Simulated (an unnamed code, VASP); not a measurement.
# BPO4 in two plane-wave programs, part 2 of 2

One calculation is typed for both programs; each brings its own data sets and cutoff. How far apart do they land?

VASP 6.6.1 and the unnamed code.

So far: Starting point; the unnamed code: relaxation of cell and atoms, LDA; VASP: relaxation of cell and atoms, LDA.

The database entry behind the starting cell is an old determination (1934), so it need not match the best structure at ambient conditions.

## Step 3: VASP: relaxation of cell and atoms, LDA (continued)

Level of this step: LDA; plane waves and PAW (P, O, B) (VASP).

Numbers of over 12 decimals in the logs are rounded to 6 here.

OUTCAR, selected parts (step 3):

```text
ion  position               nearest neighbor table
   1  0.000  0.000  0.000-   2 1.54   4 1.54   5 1.54   3 1.54
   2  0.007  0.609  0.878-   6 1.44   1 1.54
   3  0.871  0.993  0.602-   6 1.44   1 1.54
   4  0.731  0.129  0.122-   6 1.44   1 1.54
   5  0.391  0.269  0.398-   6 1.44   1 1.54
   6  0.750  0.250  0.500-   3 1.44   2 1.44   4 1.44   5 1.44

  LATTYP: Found a body centered tetragonal cell.
 ALAT       =     4.3320000000
 C/A-ratio  =     1.5327793167

 Subroutine GETGRP returns: Found  4 space group operations
 (whereof  4 operations were pure point group operations)

The static configuration has the point symmetry S_4 .

 Found     78 irreducible k-points:

   k-points           NKPTS =     78   k-points in BZ     NKDIM =     78   number of bands    NBANDS=     22

   dimension x,y,z NGX =    36 NGY =   36 NGZ =   36
   dimension x,y,z NGXF=    72 NGYF=   72 NGZF=   72

   ENCUT  =  520.0 eV  38.22 Ry    6.18 a.u.   8.40  8.40  8.40*2*pi/ulx,y,z

   NELECT =      32.0000    total number of electrons

 k-points in reciprocal lattice and weights: Automatic mesh
   0.00000000  0.00000000  0.00000000       0.002
   0.12500000  0.00000000 -0.00000000       0.016
   0.25000000  0.00000000 -0.00000000       0.016
   0.37500000  0.00000000 -0.00000000       0.016
   0.50000000  0.00000000 -0.00000000       0.008
   0.12500000  0.12500000 -0.00000000       0.016
   0.25000000  0.12500000 -0.00000000       0.016
  -0.12500000 -0.25000000  0.00000000       0.016
   0.37500000  0.12500000 -0.00000000       0.016
[...]
-0.37500000 -0.37500000  0.37500000       0.004
   0.50000000  0.50000000  0.50000000       0.002

 average (electrostatic) potential at core
       1 -88.8360       2 -73.9367       3 -73.9367       4 -73.9367       5 -73.9367
       6 -36.0203

 E-fermi :   0.8549

 k-point     1 :       0.0000    0.0000    0.0000
  band No.  band energies     occupation
    ...
     12      -0.5693      2.00000
     13      -0.5693      2.00000
     14      -0.4351      2.00000
     15       0.4451      2.00000
     16       0.4451      2.00000
     17       8.1180      0.00000
     18       9.0421      0.00000
     19      11.4430      0.00000
     20      11.4430      0.00000
     21      12.7794      0.00000
    ...

 k-point     2 :       0.1250    0.0000   -0.0000
  band No.  band energies     occupation
    ...
     12      -0.7803      2.00000
     13      -0.5626      2.00000
     14      -0.4896      2.00000
     15       0.4128      2.00000
     16       0.4878      2.00000
     17       8.4033      0.00000
     18       9.2329      0.00000
     19      11.2313      0.00000
     20      11.3995      0.00000
     21      12.7070      0.00000
    ...

 k-point     3 :       0.2500    0.0000   -0.0000
  band No.  band energies     occupation
    ...
     12      -0.9582      2.00000
     13      -0.5830      2.00000
     14      -0.3726      2.00000
     15       0.3301      2.00000
     16       0.5863      2.00000
     17       9.0390      0.00000
     18       9.7381      0.00000
     19      10.8307      0.00000
     20      11.3370      0.00000
     21      12.5986      0.00000
    ...

  Total       -0.0028142     -0.0028142      0.0020493      0.0000000      0.0000000      0.0000000
  in kB       -0.0730112     -0.0730112      0.0531672      0.0000001      0.0000000      0.0000000
  external PRESSURE =      -0.0309517 kB  Pullay stress =       0.0000000 kB

  energy-cutoff  :      520.00
  volume of cell :       61.75
      direct lattice vectors                 reciprocal lattice vectors
    -2.158391506  2.158391505  3.313971046    -0.000000000  0.231653988  0.150876394
     2.158391506 -2.158391505  3.313971046     0.231653988  0.000000000  0.150876394
     2.158391505  2.158391506 -3.313971046     0.231653988  0.231653988  0.000000000

 POSITION                                       TOTAL-FORCE (eV/Angst)
 -----------------------------------------------------------------------------------
      0.00000      0.00000      0.00000         0.000000      0.000000     -0.000000
      3.19760      0.60527     -0.84120         0.001283     -0.001017     -0.000778
      1.55312      1.03921      4.15517         0.001017      0.001283      0.000778
     -1.03921      1.55312      2.47277        -0.001283      0.001017     -0.000778
      0.60527      1.11918      0.84120        -0.001017     -0.001283      0.000778
     -0.00000      2.15839      1.65699         0.000000      0.000000     -0.000000
 -----------------------------------------------------------------------------------
    total drift:                               -0.000001      0.000000     -0.000000

  FREE ENERGIE OF THE ION-ELECTRON SYSTEM (eV)
  ---------------------------------------------------
  free  energy   TOTEN  =       -50.7779027474 eV

  energy  without entropy=      -50.7779027474  energy(sigma->0) =      -50.77790275

 reached required accuracy - stopping structural energy minimisation

 total charge
# of ion       s       p       d       tot
------------------------------------------
    1        0.910   1.550   0.000   2.460
    2        1.548   3.695   0.000   5.243
    3        1.548   3.695   0.000   5.243
    4        1.548   3.695   0.000   5.243
    5        1.548   3.695   0.000   5.243
    6        0.657   1.367   0.000   2.024
--------------------------------------------------
tot          7.758  17.697   0.000  25.454

[... 3 further parts left out ...]
```

CONTCAR:

```
BPO4
   1.00000000000000
    -2.1583915057807017    2.1583915054037850    3.3139710464903946
     2.1583915057807017   -2.1583915054037850    3.3139710464903946
     2.1583915054037850    2.1583915057807017   -3.3139710464903946
  P               O               B
     1     4     1
Direct
     0.0000000000000000    0.0000000000000000    0.0000000000000000
     0.0132961120737041    0.6138199465236979    0.8809516569190082
     0.8676555448453044    0.9867038879262962    0.6005238344499860
     0.7328682896046887    0.1323444551546957    0.1190483430809916
     0.3861800534763027    0.2671317103953110    0.3994761655500139
     0.7500000000000000    0.2500000000000000    0.5000000000000000
```

The run keeps the 4 symmetry operations of its start, so it cannot find a distortion of lower symmetry.

## Step 4: Comparison

Known differences besides the PAW data sets themselves: the two LDA forms differ slightly; both relaxations stop at a tolerance, which leaves soft axes loose, and VASP keeps its plane-wave basis; the cutoff is 420 eV in the unnamed code and 520 eV in VASP; the unnamed code makes its cores anew for this functional, VASP keeps those of its LDA data sets; the unnamed code adds a Pulay correction to the stress that steers its cell, VASP none. Total energies have different zeros and are not compared.

The two programs side by side:

```
                                         quantity  unnamed  VASP  difference
                                      volume (Å³)   61.58  61.75     -0.29 %
edge a after relaxation, in the typed setting (Å)   4.501  4.505     -0.10 %
```

The walks stopped with -0.01 GPa left in the unnamed code and 0.00 GPa in VASP; each walk ends within a tolerance, so the volume difference is uncertain by about these residues over the bulk modulus, most in soft cells.

## Step 5: Outcome

| Quantity | Value |
| --- | --- |
| difference in volume (relaxation of cell and atoms, LDA) | -0.29 % |

The difference in volume is -0.29 % (relaxation of cell and atoms, LDA), within the 1.2 % picked in this series as the mark of a large difference, as far as the stopping tolerances let one tell. Differences of this kind measure data sets and numerical settings, not the functional's error against experiment.

What the underlying runs cost (cell relaxation, LDA, BPO4, 6 atoms, k-mesh 8×8×8), on shared hosts:

| program | cutoff | hardware | wall time |
| --- | --- | --- | --- |
| VASP | 520 eV | 4 MPI ranks of Intel Xeon Platinum 8488C (Sapphire Rapids) | not given |
| unnamed code | 420 eV | 4 threads of Arm Neoverse V1 | 22 s |

[Lines on the potential files, build, host, timing and source positions are cut from VASP's logs without a mark.]

[Logs are printed without paths, hosts, clocks, repeated set-up lines and the standing remarks that a program may print on its own settings, such as how far it seeks lower states.]

[Hosts, paths, dates, database ids (printed as entryN), source tags and the programs' standing remarks are cut or masked in the printed files.]
